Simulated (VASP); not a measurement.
# Quasiparticle energies of BeTe in VASP

Aim: the quasiparticle gap of BeTe, and what it costs to get it. The cell is of the zinc-blende type, one of the forms listed for this formula. The start is a computed cell from the Materials Project.

Calculated with VASP 6.6.1; PBE, spin-orbit coupling; plane waves and PAW (Be_GW, Te_GW), in the first sound run; inputs show where later runs differ.

**Measured values to reproduce.**

“The band structure of BeTe - a combined experimental and theoretical study” (1997, arxiv:cond-mat/9712266) quotes from earlier work for BeTe, zincblende (quoted from earlier experiment): band gap (absolute (indirect, Gamma to X) gap) 2.7 eV [literature value quoted in the theory comparison; sample and temperature not stated].

Report form: the programs' logs are mostly left out.

## Step 1: Starting point

It takes space group F-43m (No. 216, cubic). Conventional cell: a = 5.663 Å, b = 5.663 Å, c = 5.663 Å, α = 90.00°, β = 90.00°, γ = 90.00°. Nearest to Be lie 4 Te at 2.45 Å. Nearest to Te lie 4 Be at 2.45 Å. Farther neighbours and most contacts between anions are not listed.

Coordinates:

```cif
data_structure
_symmetry_space_group_name_H-M 'F-43m'
_symmetry_Int_Tables_number 216
_cell_length_a 5.6629
_cell_length_b 5.6629
_cell_length_c 5.6629
_cell_angle_alpha 90.000
_cell_angle_beta 90.000
_cell_angle_gamma 90.000
_cell_volume 181.60
loop_
_atom_site_label
_atom_site_type_symbol
_atom_site_symmetry_multiplicity
_atom_site_Wyckoff_symbol
_atom_site_fract_x
_atom_site_fract_y
_atom_site_fract_z
_atom_site_occupancy
Be1 Be 4 a 0.00000 0.00000 0.00000 1
Te1 Te 4 c 0.25000 0.25000 0.25000 1
```

## Step 2: Ground state

The orbitals come from a self-consistent PBE run with a tight EDIFF and a narrow smearing. KPOINTS_OPT adds the bands along a path, which shows whether the mesh holds the band edges.

File INCAR:

```
SYSTEM = BeTe
PREC = Accurate
ENCUT = 300
EDIFF = 1E-08
NELM = 100
ISMEAR = 0
SIGMA = 0.01
LREAL = .FALSE.
ALGO = Normal
GGA = PE
LNONCOLLINEAR = .TRUE.
MAGMOM = 0 0 0 0 0 0
NBANDS = 20
GGA_COMPAT = .FALSE.
LASPH = .TRUE.
LSORBIT = .TRUE.
LORBIT = 11
LWAVE = .TRUE.
LCHARG = .FALSE.
KPAR = 8
```

File POSCAR:

```
BeTe
1.0
    0.0000000000      2.8314587876      2.8314587876
    2.8314587876      0.0000000000      2.8314587876
    2.8314587876      2.8314587876      0.0000000000
Be Te
1 1
Direct
    0.0000000000      0.0000000000      0.0000000000
    0.7500000000      0.7500000000      0.7500000000
```

File KPOINTS:

```
Automatic mesh
0
Gamma
4 4 4
0 0 0
```

File KPOINTS_OPT:

```
Line mode
12
Line-mode
Reciprocal
  0.00000000   0.00000000   0.00000000 GAMMA
  0.50000000   0.00000000   0.50000000 X

  0.50000000   0.00000000   0.50000000 X
  0.50000000   0.25000000   0.75000000 W

  0.50000000   0.25000000   0.75000000 W
  0.37500000   0.37500000   0.75000000 K

  0.37500000   0.37500000   0.75000000 K
  0.00000000   0.00000000   0.00000000 GAMMA

  0.00000000   0.00000000   0.00000000 GAMMA
  0.50000000   0.50000000   0.50000000 L

  0.50000000   0.50000000   0.50000000 L
  0.62500000   0.25000000   0.62500000 U

  0.62500000   0.25000000   0.62500000 U
  0.50000000   0.25000000   0.75000000 W

  0.50000000   0.25000000   0.75000000 W
  0.50000000   0.50000000   0.50000000 L

  0.50000000   0.50000000   0.50000000 L
  0.37500000   0.37500000   0.75000000 K

  0.62500000   0.25000000   0.62500000 U
  0.50000000   0.00000000   0.50000000 X
```

Potentials, in the order of the species: Be_GW and Te_GW (PBE family, release 64).

Launch:

```sh
$ mpirun -np 8 vasp_ncl
```

Run time: 9 s. Hardware: 8 MPI ranks of Intel Xeon 6975P-C (Granite Rapids), shared host; peak memory 1.5 GiB.

LASPH is switched on together with spin-orbit coupling, so the change from the scalar run holds both.

Numbers from this step:

```yaml
free_energy_toten: -7.611 eV
fermi_energy: 5.015 eV
pressure: 0.6107 GPa
least_gap_on_mesh_and_path: 1.715 eV
least_direct_gap_on_mesh_and_path: 3.289 eV
```

The spin moment in the PAW sphere vanishes on all atoms.

On-site spin-orbit energy by atom:

```csv
atom,on-site spin-orbit energy (eV)
Be1,0.000
Te2,-0.227
```

The highest empty bands on the path are converged less tightly, to about 0.1 eV. Electronic bands along the path, in eV, zero at the valence-band top; v1 is the highest filled band, c1 the lowest empty one:

```csv
point,v4,v3,v2,v1,c1,c2,c3,c4
Γ,0.00,0.00,0.00,0.00,3.29,3.29,3.35,3.35
0.45 of the way,-1.92,-1.92,-1.55,-1.55,2.44,2.44,4.33,4.33
X,-3.07,-3.07,-2.69,-2.69,1.72,1.72,2.39,2.39
0.45 of the way,-3.48,-3.31,-3.04,-3.01,2.57,2.57,3.16,3.23
W,-4.17,-3.73,-3.41,-3.35,4.93,4.98,5.23,5.23
0.45 of the way,-4.18,-3.85,-3.02,-2.94,3.41,3.49,5.02,5.13
K,-4.24,-3.96,-2.47,-2.45,2.42,2.44,4.91,5.01
0.45 of the way,-2.86,-2.70,-1.07,-1.05,3.70,3.71,4.55,4.57
Γ,0.00,0.00,0.00,0.00,3.29,3.29,3.35,3.35
0.45 of the way,-1.12,-1.12,-0.62,-0.62,3.03,3.03,4.06,4.06
L,-1.65,-1.65,-1.16,-1.16,2.74,2.74,4.27,4.27
0.55 of the way,-3.19,-3.06,-1.92,-1.90,3.04,3.06,5.27,5.32
U,-4.24,-3.96,-2.47,-2.45,2.42,2.44,4.91,5.01
0.45 of the way,-4.19,-3.88,-2.89,-2.81,3.13,3.20,4.99,5.09
W,-4.17,-3.73,-3.41,-3.35,4.93,4.98,5.23,5.23
0.55 of the way,-3.05,-2.91,-2.05,-1.95,3.77,3.81,3.99,4.15
L,-1.65,-1.65,-1.16,-1.16,2.74,2.74,4.27,4.27
0.45 of the way,-2.82,-2.71,-1.77,-1.76,3.18,3.19,4.80,4.84
K,-4.24,-3.96,-2.47,-2.45,2.42,2.44,4.91,5.01
jump to U,-4.24,-3.96,-2.47,-2.45,2.42,2.44,4.91,5.01
0.45 of the way,-3.55,-3.41,-2.72,-2.70,2.07,2.09,3.15,3.23
X,-3.07,-3.07,-2.69,-2.69,1.72,1.72,2.39,2.39
```

Of the projections kept (Be, Te), the largest for each band there; the rest of the weight can lie on other orbitals:

```csv
point,v4,v3,v2,v1,c1,c2,c3,c4
Γ,Te 0.88,Te 0.88,Te 0.88,Te 0.88,Be 0.64,Be 0.64,Be 0.59,Be 0.59
X,Te 0.79,Te 0.79,Te 0.77,Te 0.77,Te 0.59,Te 0.59,Te 0.51,Te 0.51
W,Te 0.84,Te 0.82,Te 0.75,Te 0.76,Te 0.91,Te 0.95,Be 0.65,Be 0.66
K,Te 0.78,Te 0.79,Te 0.79,Te 0.79,Te 0.55,Te 0.55,Te 0.57,Te 0.57
Γ,Te 0.88,Te 0.88,Te 0.88,Te 0.88,Be 0.64,Be 0.64,Be 0.59,Be 0.59
L,Te 0.83,Te 0.83,Te 0.81,Te 0.81,Be 0.51,Be 0.51,Te 0.53,Te 0.53
```

The cell has a gap of 1.72 eV on mesh and path.

## Step 3: Empty bands, SOC yes, program vasp ncl

ALGO = Exact makes the empty bands from the converged ground state in one step. LOPTICS writes the k-derivatives of the orbitals (WAVEDER), which give the long-wavelength limit of the screening.

File INCAR:

```
SYSTEM = BeTe
PREC = Accurate
ENCUT = 300
ISMEAR = 0
SIGMA = 0.01
LREAL = .FALSE.
GGA = PE
LNONCOLLINEAR = .TRUE.
MAGMOM = 0 0 0 0 0 0
NBANDS = 272
GGA_COMPAT = .FALSE.
LASPH = .TRUE.
LSORBIT = .TRUE.
ALGO = Exact
NELM = 1
LWAVE = .TRUE.
LCHARG = .FALSE.
LOPTICS = .TRUE.
NEDOS = 1000
CSHIFT = 0.1
```

POSCAR is that of step 2.

KPOINTS is that of step 2.

Launch:

```sh
$ mpirun -np 8 vasp_ncl
```

Elapsed: 4.2 s, on 8 MPI ranks; peak memory 1.2 GiB; 29 s of CPU time.

The gap is read on the k-mesh alone, so it is an upper bound where the band edges lie off the mesh.

A gap read on the k-mesh alone can miss the band edges.

Numbers from this step:

| Item | Value |
| --- | --- |
| gap on the k-mesh | 1.715 eV |
| least direct gap on the k-mesh | 3.289 eV |

WAVECAR now holds 272 bands for 8 electrons. Its independent-particle dielectric tensor has xx, yy, zz = 10.5, 10.5, 10.5 on this mesh, which isn't tested for convergence in mesh or bands and lacks local fields.

## Step 4: G0W0, SOC yes, bands in the sums 272

This step: G0W0 on PBE, spin-orbit coupling; plane waves and PAW (Be_GW, Te_GW) (VASP 6.6.1).

G0W0 keeps orbitals and screening fixed and shifts each of the lowest NBANDSGW levels once.

Edit INCAR of step 3 so:

```diff
@@ -13,8 +13,9 @@
 LSORBIT = .TRUE.
-ALGO = Exact
-NELM = 1
-LWAVE = .TRUE.
+ALGO = EVGW0
+NELMGW = 1
+ENCUTGW = 120
+NOMEGA = 48
+PRECFOCK = Fast
+NBANDSGW = 24
+LWAVE = .FALSE.
 LCHARG = .FALSE.
-LOPTICS = .TRUE.
-NEDOS = 1000
-CSHIFT = 0.1
```

POSCAR is that of step 3.

KPOINTS is that of step 3.

Launch:

```sh
$ mpirun -np 8 vasp_ncl
```

The job ended after 25 s (8 MPI ranks; peak memory 1.5 GiB; 3.1 min of CPU time).

Numbers from this step:

* quasiparticle gap on the mesh: 2.492 eV
* smallest direct quasiparticle gap on the mesh: 4.288 eV
* gap of the starting orbitals on the mesh: 1.715 eV

GW takes the gap from 1.715 to 2.492 eV. The value holds for 272 bands, ENCUTGW = 120 eV and this mesh, and isn't shown to be converged in them.

## Step 5: Another starting point

This step: PBE; plane waves and PAW (Be_GW, Te_GW) (VASP 6.6.1).

To see what spin-orbit coupling does, the chain is made again without it, in the collinear program, without LASPH and GGA_COMPAT = .FALSE. where the first chain set them, and with about half as many bands, since a spinor band holds one electron. EDIFF is tight for accurate orbitals, and a narrow smearing avoids fractional occupations.

File INCAR:

```
SYSTEM = BeTe
PREC = Accurate
ENCUT = 300
EDIFF = 1E-08
NELM = 100
ISMEAR = 0
SIGMA = 0.01
LREAL = .FALSE.
ALGO = Normal
GGA = PE
NBANDS = 10
LORBIT = 11
LWAVE = .TRUE.
LCHARG = .FALSE.
KPAR = 8
```

POSCAR is that of step 4.

KPOINTS is that of step 4.

Launch:

```sh
$ mpirun -np 8 vasp_std
```

Wall time 1.4 s (8 MPI ranks); peak memory 0.99 GiB; 5.8 s of CPU time.

Numbers from this step:

* free energy (TOTEN): -7.498 eV
* Fermi energy: 4.746 eV
* pressure: 0.5931 GPa
* gap on the k-mesh: 2.003 eV
* least direct gap on the k-mesh: 3.616 eV

The run ends at a pressure of 0.59 GPa.

## Step 6: Empty bands, SOC no, program vasp std

The empty bands are made again, for the run that follows.

File INCAR:

```
SYSTEM = BeTe
PREC = Accurate
ENCUT = 300
ISMEAR = 0
SIGMA = 0.01
LREAL = .FALSE.
GGA = PE
NBANDS = 136
ALGO = Exact
NELM = 1
LWAVE = .TRUE.
LCHARG = .FALSE.
LOPTICS = .TRUE.
NEDOS = 1000
CSHIFT = 0.1
```

POSCAR is that of step 5.

KPOINTS is that of step 5.

Launch:

```sh
$ mpirun -np 8 vasp_std
```

It took 1.4 s on 8 MPI ranks; peak memory 0.88 GiB.

WAVECAR now holds 136 bands for 8 electrons.

## Step 7: G0W0, SOC no, bands in the sums 136

This step: G0W0 on PBE; plane waves and PAW (Be_GW, Te_GW) (VASP 6.6.1).

File INCAR:

```
SYSTEM = BeTe
PREC = Accurate
ENCUT = 300
ISMEAR = 0
SIGMA = 0.01
LREAL = .FALSE.
GGA = PE
NBANDS = 136
ALGO = EVGW0
NELMGW = 1
ENCUTGW = 120
NOMEGA = 48
PRECFOCK = Fast
NBANDSGW = 16
LWAVE = .FALSE.
LCHARG = .FALSE.
```

POSCAR is that of step 6.

KPOINTS is that of step 6.

Launch:

```sh
$ mpirun -np 8 vasp_std
```

Wall time 5.6 s (8 MPI ranks); peak memory 1.1 GiB.

Numbers from this step:

```yaml
quasiparticle_gap_on_the_mesh: 2.782 eV
smallest_direct_quasiparticle_gap_on_the_mesh: 4.622 eV
gap_of_the_starting_orbitals_on_the_mesh: 2.003 eV
```

GW takes the gap from 2.003 to 2.782 eV. That is +289 meV against G0W0 on PBE with spin-orbit coupling. Spin-orbit coupling is left out. The value holds for 136 bands, ENCUTGW = 120 eV and this mesh, and isn't shown to be converged in them.

## Step 8: Summary

This step: GW series: G0W0 on PBE with spin-orbit coupling, G0W0 on PBE; plane waves and PAW (VASP 6.6.1).

No new run; the numbers come from the runs before.

Cost is wall time times ranks on a shared host, with the step that makes the empty bands. GW runs:

```csv
level,bands,ENCUTGW (eV),NOMEGA,k mesh,starting gap (eV),quasiparticle gap (eV),direct gap (eV),cost (core minutes)
G0W0 on PBE with spin-orbit coupling,272,120,48,4x4x4,1.716,2.492,4.288,3.89
G0W0 on PBE,136,120,48,4x4x4,2.003,2.782,4.622,0.93
```

## Step 9: Summary of results

| Property | Result |
| --- | --- |
| G0W0 on PBE with spin-orbit coupling, 272 bands, ENCUTGW 120 eV, NOMEGA 48, mesh 4×4×4 | 1.715 → 2.492 eV |
| G0W0 on PBE, 136 bands, ENCUTGW 120 eV, NOMEGA 48, mesh 4×4×4 | 2.003 → 2.782 eV |

What this shows: G0W0 gives a quasiparticle gap of 2.492 eV on the mesh, 0.78 eV over the PBE with spin-orbit coupling gap on the same mesh. On mesh and path the starting valence top lies at Γ and the conduction bottom at (0.5, 0.5, 0), so the starting gap is indirect. Both points lie on the GW mesh. One-shot gaps: 2.492 eV from PBE with spin-orbit coupling and 2.782 eV from PBE. The starting gaps span 0.29 eV and the one-shot gaps 0.29 eV. Bands, response cutoff and mesh weren't tested for convergence. Not tabulated here, as repeats of values shown or as unfit to read for their mesh, reference level or band range: eps2 curves (empty bands); eps1 curves and static values (empty bands); gaps (empty bands).

Comparison with the measured values:

```
                 quantity  measured  PBE, spin-orbit coupling  G0W0 on PBE, spin-orbit coupling              PBE      G0W0 on PBE
band gap (least gap) (eV)       2.7           1.72 (-0.98 eV)                   2.49 (-0.21 eV)  2.00 (-0.70 eV)  2.78 (+0.08 eV)
```

Cost of the run behind each value, in core time: PBE, spin-orbit coupling 72 s, G0W0 on PBE, spin-orbit coupling 3.3 min, PBE 11 s, G0W0 on PBE 45 s.

Measured values from arxiv:cond-mat/9712266 (1997).

**Verdict.** The band gap is off by -0.21 eV at G0W0 on PBE, spin-orbit coupling: fair agreement. Of the levels listed, nearest comes G0W0 on PBE (+0.08 eV). Zero-point and thermal motion shift the measured gap. No cell relaxation is part of this session.

[Lines on the potential files, build, host, timing and source positions are cut from VASP's logs without a mark.]

[Logs are printed without paths, hosts, clocks, repeated set-up lines and the standing remarks that a program may print on its own settings, such as how far it seeks lower states.]

[Hosts, paths, dates, database ids (printed as entryN), source tags and the programs' standing remarks are cut or masked in the printed files.]

[Pressures printed for these runs are not shown converged in the cutoff: they can be off by several GPa and have the wrong sign.]

[In band tables of VASP the shares of atoms and orbitals are scaled to a sum of 1 inside the atoms' spheres.]
